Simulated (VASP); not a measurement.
Input of a VASP 6.6.1 run:

The input INCAR:

```
SYSTEM = ScCu2
  ALGO = Normal
  DIPOL = 0.5 0.5 0.499
  EDIFF = 1E-6
  ENCUT = 520
  GGA = PE
  IDIPOL = 3
  ISIF = 2
  ISMEAR = 0
  LASPH = .True.
  LCHARG = .True.
  LDIPOL = .True.
  LELF = .True.
  LREAL = .False.
  LVACPOTAV = .True.
  LVHAR = .True.
  LWAVE = .False.
  NELM = 60
  PREC = Accurate
  SIGMA = 0.05
```

File KPOINTS:

```
k-points
0
Gamma
  8 8 1
  0 0 0
```

Contents of POSCAR:

```
ScCu2
1.0
    3.2758644930      0.0000000000      0.0000000000
    0.0000000000      3.2758644930      0.0000000000
    0.0000000000      0.0000000000     26.0413438654
Cu Sc
6 3
Direct
    0.5000000000      0.5000000000      0.2880035700
    0.0000000000      0.0000000000      0.3366997663
    0.0000000000      0.0000000000      0.4478614747
    0.5000000000      0.5000000000      0.4965576710
    0.5000000000      0.5000000000      0.6077193795
    0.0000000000      0.0000000000      0.6564155758
    0.5000000000      0.5000000000      0.3922806205
    0.0000000000      0.0000000000      0.5521385253
    0.5000000000      0.5000000000      0.7119964300
```

Potentials or basis: VASP PAW PBE potentials, release 64 (Cu, Sc_sv).

The run is started by

```console
$ cat potpaw_PBE.64/Cu/POTCAR potpaw_PBE.64/Sc_sv/POTCAR > POTCAR
$ mpirun -np 1 vasp_std > vasp.out
```

(1) Predict the work function of the upper face.

(2) What does it give for the work function of the lower face?

(3) Predict the largest force.

(4) What does it give for the band gap on the k mesh?

Answers

(1) 3.38 eV.

(2) 3.79 eV.

(3) 0.601 eV/Å.

(4) none (metal or under the smearing width).

Time and hardware: the VASP run behind this took 31 min on one MPI rank of AMD EPYC 7571. The host was shared with other jobs.
